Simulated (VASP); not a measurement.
# KCoF3 (Pm-3m) in VASP: single point with PBEsol

Aim: the single point of KCoF3 with PBEsol.

All numbers are computed with VASP 6.6.1; they aren't measurements. Logs are shortened: lines on timing, memory, paths and dates and some standing lists are left out, and cuts for length are marked.

## Step 1: The crystal as given

It takes space group Pm-3m (No. 221, cubic). Conventional cell: a = 4.071 Å, b = 4.071 Å, c = 4.071 Å, α = 90.00°, β = 90.00°, γ = 90.00°. K (site symmetry m-3m) is surrounded by 12 F at 2.88 Å. Around Co (site symmetry m-3m) lie 6 F at 2.04 Å. F (site symmetry 4/mmm) has 2 Co at 2.04 Å as nearest neighbours.

## Step 2: Single point, PBEsol, collinear spin, typed start

File INCAR:

```
  ALGO = Normal
  EDIFF = 1E-6
  ENCUT = 520
  GGA = PS
  ISIF = 2
  ISMEAR = -1
  ISPIN = 2
  LASPH = T
  LCHARG = F
  LMAXMIX = 4
  LORBIT = 11
  LREAL = F
  LWAVE = F
  MAGMOM = 0 2.5 0 0 0
  NBANDS = 32
  NELM = 150
  PREC = Accurate
  SIGMA = 0.15
```

File KPOINTS:

```
k-points
0
Gamma
  5 5 5
```

File POSCAR:

```
KCoF3
1.0
    4.0710000000      0.0000000000      0.0000000000
    0.0000000000      4.0710000000      0.0000000000
    0.0000000000      0.0000000000      4.0710000000
K Co F
1 1 3
Direct
    0.0000000000      0.0000000000      0.0000000000
    0.5000000000      0.5000000000      0.5000000000
    0.0000000000      0.5000000000      0.5000000000
    0.5000000000      0.0000000000      0.5000000000
    0.5000000000      0.5000000000      0.0000000000
```

Potentials or basis: VASP PAW PBE potentials, release 64 (K_sv, Co, F).

Run with:

```sh
$ cat potpaw_PBE.64/K_sv/POTCAR potpaw_PBE.64/Co/POTCAR potpaw_PBE.64/F/POTCAR > POTCAR
$ mpirun -np 1 vasp_std > vasp.out
```

OUTCAR:

```text
EDIFF = 1E-6
   ENCUT = 520
   GGA = PS
   ISIF = 2
   ISMEAR = -1
   ISPIN = 2
   LASPH = T
   LORBIT = 11
   LREAL = F
   NELM = 150
   PREC = Accurate

 ion  position               nearest neighbor table
   1  0.000  0.000  0.000-
   2  0.500  0.500  0.500-   3 2.04   4 2.04   5 2.04   5 2.04   4 2.04   3 2.04
   3  0.000  0.500  0.500-   2 2.04   2 2.04
   4  0.500  0.000  0.500-   2 2.04   2 2.04
   5  0.500  0.500  0.000-   2 2.04   2 2.04

  LATTYP: Found a simple cubic cell.
 ALAT       =     4.0710000000

  Lattice vectors:

 A1 = (   4.0710000000,   0.0000000000,   0.0000000000)
 A2 = (   0.0000000000,   4.0710000000,   0.0000000000)
 A3 = (   0.0000000000,   0.0000000000,   4.0710000000)

Analysis of symmetry for initial positions (statically):
=====================================================================
 Subroutine PRICEL returns:
 Original cell was already a primitive cell.

 Routine SETGRP: Setting up the symmetry group for a
 simple cubic supercell.

 Subroutine GETGRP returns: Found 48 space group operations
 (whereof 48 operations were pure point group operations)
 out of a pool of 48 trial point group operations.

The static configuration has the point symmetry O_h .

Analysis of symmetry for dynamics (positions and initial velocities):
=====================================================================
 Subroutine PRICEL returns:
 Original cell was already a primitive cell.

 Routine SETGRP: Setting up the symmetry group for a
 simple cubic supercell.

 Subroutine GETGRP returns: Found 48 space group operations
 (whereof 48 operations were pure point group operations)
 out of a pool of 48 trial point group operations.

The dynamic configuration has the point symmetry O_h .

Analysis of structural, dynamic, and magnetic symmetry:
=====================================================================
 Subroutine PRICEL returns:
 Original cell was already a primitive cell.

 Routine SETGRP: Setting up the symmetry group for a
 simple cubic supercell.

 Subroutine GETGRP returns: Found 48 space group operations
 (whereof 48 operations were pure point group operations)
 out of a pool of 48 trial point group operations.

The overall configuration has the point symmetry O_h .

 Subroutine INISYM returns: Found 48 space group operations
 (whereof 48 operations are pure point group operations),
 and found     1 'primitive' translations

----------------------------------------------------------------------------------------

                                     Primitive cell

  volume of cell :      67.4688

  direct lattice vectors                    reciprocal lattice vectors
     4.071000000  0.000000000  0.000000000     0.245639892  0.000000000  0.000000000
     0.000000000  4.071000000  0.000000000     0.000000000  0.245639892  0.000000000
     0.000000000  0.000000000  4.071000000     0.000000000  0.000000000  0.245639892

  length of vectors
     4.071000000  4.071000000  4.071000000     0.245639892  0.245639892  0.245639892

  position of ions in fractional coordinates (direct lattice)
     0.000000000  0.000000000  0.000000000
     0.500000000  0.500000000  0.500000000
     0.000000000  0.500000000  0.500000000
     0.500000000  0.000000000  0.500000000
     0.500000000  0.500000000  0.000000000

  ion indices of the primitive-cell ions
   primitive index   ion index
                 1           1
                 2           2
                 3           3
                 4           4
                 5           5

----------------------------------------------------------------------------------------

 KPOINTS: k-points

Automatic generation of k-mesh.
 Grid dimensions read from file:
 generate k-points for:    5    5    5

 Generating k-lattice:

  Cartesian coordinates                     Fractional coordinates (reciprocal lattice)
     0.049127978  0.000000000  0.000000000     0.200000000  0.000000000  0.000000000
     0.000000000  0.049127978  0.000000000     0.000000000  0.200000000  0.000000000
     0.000000000  0.000000000  0.049127978     0.000000000  0.000000000  0.200000000

  Length of vectors
     0.049127978  0.049127978  0.049127978

  Shift w.r.t. Gamma in fractional coordinates (k-lattice)
     0.000000000  0.000000000  0.000000000

 Subroutine IBZKPT returns following result:
 ===========================================

 Found     10 irreducible k-points:

 Following reciprocal coordinates:
            Coordinates               Weight
  0.000000  0.000000  0.000000      1.000000
  0.200000  0.000000  0.000000      6.000000
  0.400000  0.000000  0.000000      6.000000
  0.200000  0.200000  0.000000     12.000000
  0.400000  0.200000  0.000000     24.000000
  0.400000  0.400000  0.000000     12.000000
  0.200000  0.200000  0.200000      8.000000
  0.400000  0.200000  0.200000     24.000000
  0.400000  0.400000  0.200000     24.000000
  0.400000  0.400000  0.400000      8.000000
   k-points           NKPTS =     10   k-points in BZ     NKDIM =     10   number of bands    NBANDS=     32
   number of dos      NEDOS =    301   number of ions     NIONS =      5
   total plane-waves  NPLWV =  27000
   dimension x,y,z NGX =    30 NGY =   30 NGZ =   30
   dimension x,y,z NGXF=    60 NGYF=   60 NGZF=   60
   ions per type =               1   1   3
   NGX,Y,Z   is equivalent  to a cutoff of  12.25, 12.25, 12.25 a.u.
   NGXF,Y,Z  is equivalent  to a cutoff of  24.50, 24.50, 24.50 a.u.
 SYSTEM =  unknown system
   PREC   = accura    normal or accurate (medium, high low for compatibility)
   ISTART =      0    job   : 0-new  1-cont  2-samecut
   ICHARG =      2    charge: 1-file 2-atom 10-const
   ISPIN  =      2    spin polarized calculation?
   LNONCOLLINEAR =      F non collinear calculations
   LSORBIT =      F    spin-orbit coupling
   LASPH  =      T    aspherical Exc in radial PAW
   ENCUT  =  520.0 eV  38.22 Ry    6.18 a.u.   7.57  7.57  7.57*2*pi/ulx,y,z
   NELM   =    150;   NELMIN=  2; NELMDL= -5     # of ELM steps
   EDIFF  = 0.1E-05   stopping-criterion for ELM
   LREAL  =      F    real-space projection
   EDIFFG = 0.1E-04   stopping-criterion for IOM
   NSW    =      0    number of steps for IOM
   IBRION =     -1    ionic relax: 0-MD 1-quasi-New 2-CG
   NFREE  =      0    steps in history (QN), initial steepest desc. (CG)
   ISIF   =      2    stress and relaxation
   ISYM   =      2    0-nonsym 1-usesym 2-fastsym
   POTIM  = 0.5000    time-step for ionic-motion
   TEBEG  =    0.0;   TEEND  =   0.0 temperature during run
   PSTRESS=    0.0 pullay stress
   NELECT =      39.0000    total number of electrons
   NUPDOWN=      -1.0000    fix difference up-down
   EMIN   =  10.00;   EMAX   =-10.00  energy-range for DOS
   EFERMI =   0.00;   METHOD = LEGACY
   ISMEAR =    -1;   SIGMA  =   0.15  broadening in eV -4-tet -1-fermi 0-gaus
   EFERMI_NEDOS =   21; number of points for ismear=-14 and -15
   IALGO  =     38    algorithm
   IMIX   =      4    mixing-type and parameters
     AMIX     =   0.40;   BMIX     =  1.00
     AMIX_MAG =   1.60;   BMIX_MAG =  1.00
  volume/ion in A,a.u.               =      13.49        91.06
  Fermi-wavevector in a.u.,A,eV,Ry     =   1.363731  2.577077 25.303588  1.859761
  Thomas-Fermi vector in A             =   2.490108
   LORBIT       =     11    0 simple, 1 ext, 2 COOP (PROOUT), +10 PAW based schemes
   GGA     = PS    functional components
   LHFCALC =     F    Hartree Fock is set to
   AEXX    =    0.0000 exact exchange contribution
   IVDW    =     0    specifies the selected vdW correction
   LEPSILON=     F    determine dielectric tensor
   LRPA    =     F    only Hartree local field effects (RPA)
 spin polarized calculation
  energy-cutoff  :      520.00
  volume of cell :       67.47
 maximum number of plane-waves:      1839
 NGX is ok and might be reduce to    30
   NGX = 15   NGY = 15   NGZ = 15

 number of electron      38.9999966 magnetization       2.9921986

 Free energy of the ion-electron system (eV)
  ---------------------------------------------------
  ext. energy  EPLUGINS =         0.00000000
  ---------------------------------------------------
  free energy    TOTEN  =       -25.58956134 eV

  energy without entropy =      -25.35178648  energy(sigma->0) =      -25.47067391

 E-fermi :   2.4276     XC(G=0): -10.0696

 val. band max:        2.3966368278   @ k =   0.4000   0.4000   0.2000
 cond. band min:       2.5611059219   @ k =   0.4000   0.4000   0.0000
 fundamental gap:      0.1644690942
 Fermi energy:         2.4276475897

 spin component 1

 k-point     1 :       0.0000    0.0000    0.0000
  band No.  band energies     occupation
      1     -26.7921      1.00000
      2     -21.4169      1.00000
      3     -20.8638      1.00000
      4     -20.8638      1.00000
      5     -10.3454      1.00000
      6     -10.3454      1.00000
[... 23 lines left out ...]
     30      14.4393      0.00000
     31      14.4393      0.00000

 k-point     2 :       0.2000    0.0000    0.0000
  band No.  band energies     occupation
      1     -26.7847      1.00000
      2     -21.3745      1.00000
      3     -20.8938      1.00000
      4     -20.8613      1.00000
      5     -10.3460      1.00000
      6     -10.3303      1.00000
[... 23 lines left out ...]
     30      14.7569      0.00000
     31      14.7569      0.00000

 k-point     3 :       0.4000    0.0000    0.0000
  band No.  band energies     occupation
      1     -26.7726      1.00000
      2     -21.2941      1.00000
      3     -20.9542      1.00000
      4     -20.8575      1.00000
      5     -10.3466      1.00000
      6     -10.3056      1.00000
[... 227 lines left out ...]
     30      13.1932      0.00000
     31      14.8924      0.00000

 k-point    10 :       0.4000    0.4000    0.4000
  band No.  band energies     occupation
      1     -26.7476      1.00000
      2     -21.0186      1.00000
      3     -20.9571      1.00000
      4     -20.9571      1.00000
      5     -10.4786      1.00000
      6     -10.4786      1.00000
[... 23 lines left out ...]
     30      13.8892      0.00000
     31      13.8892      0.00000
 Fermi energy:         2.4276475897

 spin component 2

 k-point     1 :       0.0000    0.0000    0.0000
  band No.  band energies     occupation
      1     -26.7923      1.00000
      2     -21.2408      1.00000
      3     -20.6789      1.00000
      4     -20.6789      1.00000
      5     -10.3453      1.00000
      6     -10.3453      1.00000
[... 23 lines left out ...]
     30      14.6642      0.00000
     31      14.6642      0.00000

 k-point     2 :       0.2000    0.0000    0.0000
  band No.  band energies     occupation
      1     -26.7850      1.00000
      2     -21.1984      1.00000
      3     -20.7116      1.00000
      4     -20.6763      1.00000
      5     -10.3456      1.00000
      6     -10.3303      1.00000
[... 23 lines left out ...]
     30      14.9747      0.00000
     31      14.9747      0.00000

 k-point     3 :       0.4000    0.0000    0.0000
  band No.  band energies     occupation
      1     -26.7732      1.00000
      2     -21.1164      1.00000
      3     -20.7782      1.00000
      4     -20.6723      1.00000
      5     -10.3458      1.00000
      6     -10.3059      1.00000
[... 227 lines left out ...]
     30      13.3653      0.00000
     31      15.1898      0.00000

 k-point    10 :       0.4000    0.4000    0.4000
  band No.  band energies     occupation
      1     -26.7484      1.00000
      2     -20.8437      1.00000
      3     -20.7813      1.00000
      4     -20.7813      1.00000
      5     -10.4774      1.00000
      6     -10.4774      1.00000
[... 23 lines left out ...]
     30      13.9606      0.00000
     31      13.9606      0.00000
 [bands above 31 left out]

------------------------ aborting loop because EDIFF is reached ----------------------------------------

  FORCE on cell =-STRESS in cart. coord.  units (eV):
  Direction    XX          YY          ZZ          XY          YZ          ZX
  --------------------------------------------------------------------------------------
  -------------------------------------------------------------------------------------
  Total       -0.9415198     -0.9415198     -0.9415198      0.0000000     -0.0000000      0.0000000
  in kB      -22.3581958    -22.3581958    -22.3581958      0.0000000     -0.0000000      0.0000000
  external PRESSURE =     -22.3581958 kB  Pullay stress =       0.0000000 kB

 VOLUME and BASIS-vectors are now :
 -----------------------------------------------------------------------------
  energy-cutoff  :      520.00
  volume of cell :       67.47
      direct lattice vectors                 reciprocal lattice vectors
     4.071000000  0.000000000  0.000000000     0.245639892  0.000000000  0.000000000
     0.000000000  4.071000000  0.000000000     0.000000000  0.245639892  0.000000000
     0.000000000  0.000000000  4.071000000     0.000000000  0.000000000  0.245639892

 POSITION                                       TOTAL-FORCE (eV/Angst)
 -----------------------------------------------------------------------------------
      0.00000      0.00000      0.00000         0.000000      0.000000      0.000000
      2.03550      2.03550      2.03550         0.000000      0.000000      0.000000
      0.00000      2.03550      2.03550         0.000000      0.000000      0.000000
      2.03550      0.00000      2.03550         0.000000      0.000000      0.000000
      2.03550      2.03550      0.00000         0.000000      0.000000      0.000000
 -----------------------------------------------------------------------------------
    total drift:                                0.000000      0.000000     -0.000000

  FREE ENERGIE OF THE ION-ELECTRON SYSTEM (eV)
  ---------------------------------------------------
  free  energy   TOTEN  =       -25.5895613415 eV

  energy  without entropy=      -25.3517864821  energy(sigma->0) =      -25.47067391

 total charge

# of ion       s       p       d       tot
------------------------------------------
    1        1.952   5.573   0.023   7.548
    2        0.263   0.339   7.106   7.708
    3        1.730   4.344   0.000   6.073
    4        1.730   4.344   0.000   6.073
    5        1.730   4.344   0.000   6.073
--------------------------------------------------
tot          7.404  18.942   7.129  33.475

 magnetization (x)

# of ion       s       p       d       tot
------------------------------------------
    1       -0.000  -0.000  -0.001  -0.001
    2        0.017   0.017   2.656   2.690
    3        0.006   0.080   0.000   0.086
    4        0.006   0.080   0.000   0.086
    5        0.006   0.080   0.000   0.086
--------------------------------------------------
tot          0.037   0.256   2.655   2.948
```

It took 24 s on 1 thread of Intel Xeon Platinum 8559C (Emerald Rapids), shared host; peak memory 0.2 GiB.

What came out:

- Free energy: -25.5896 eV
- Pressure: -2.2 GPa
- Band gap on the k mesh: none (metal or under the smearing width)
- Net moment: 2.99 μB per cell
- Site moments: K -0.00; Co +2.69; F +0.09 μB
- Valence electrons inside the program's atomic spheres: K 7.55; Co 7.71; F 6.07

Caveat: the PAW data sets were made with another functional, which shifts forces and pressure a little; a cell with one magnetic atom can't hold antiferromagnetic order, which such compounds often take; semilocal functionals often make such compounds metallic where correlation or magnetic order opens a gap, which also shifts bond lengths. With open d or f shells a metallic result of PBEsol can be an artefact of self-interaction; +U or a hybrid may open a gap.
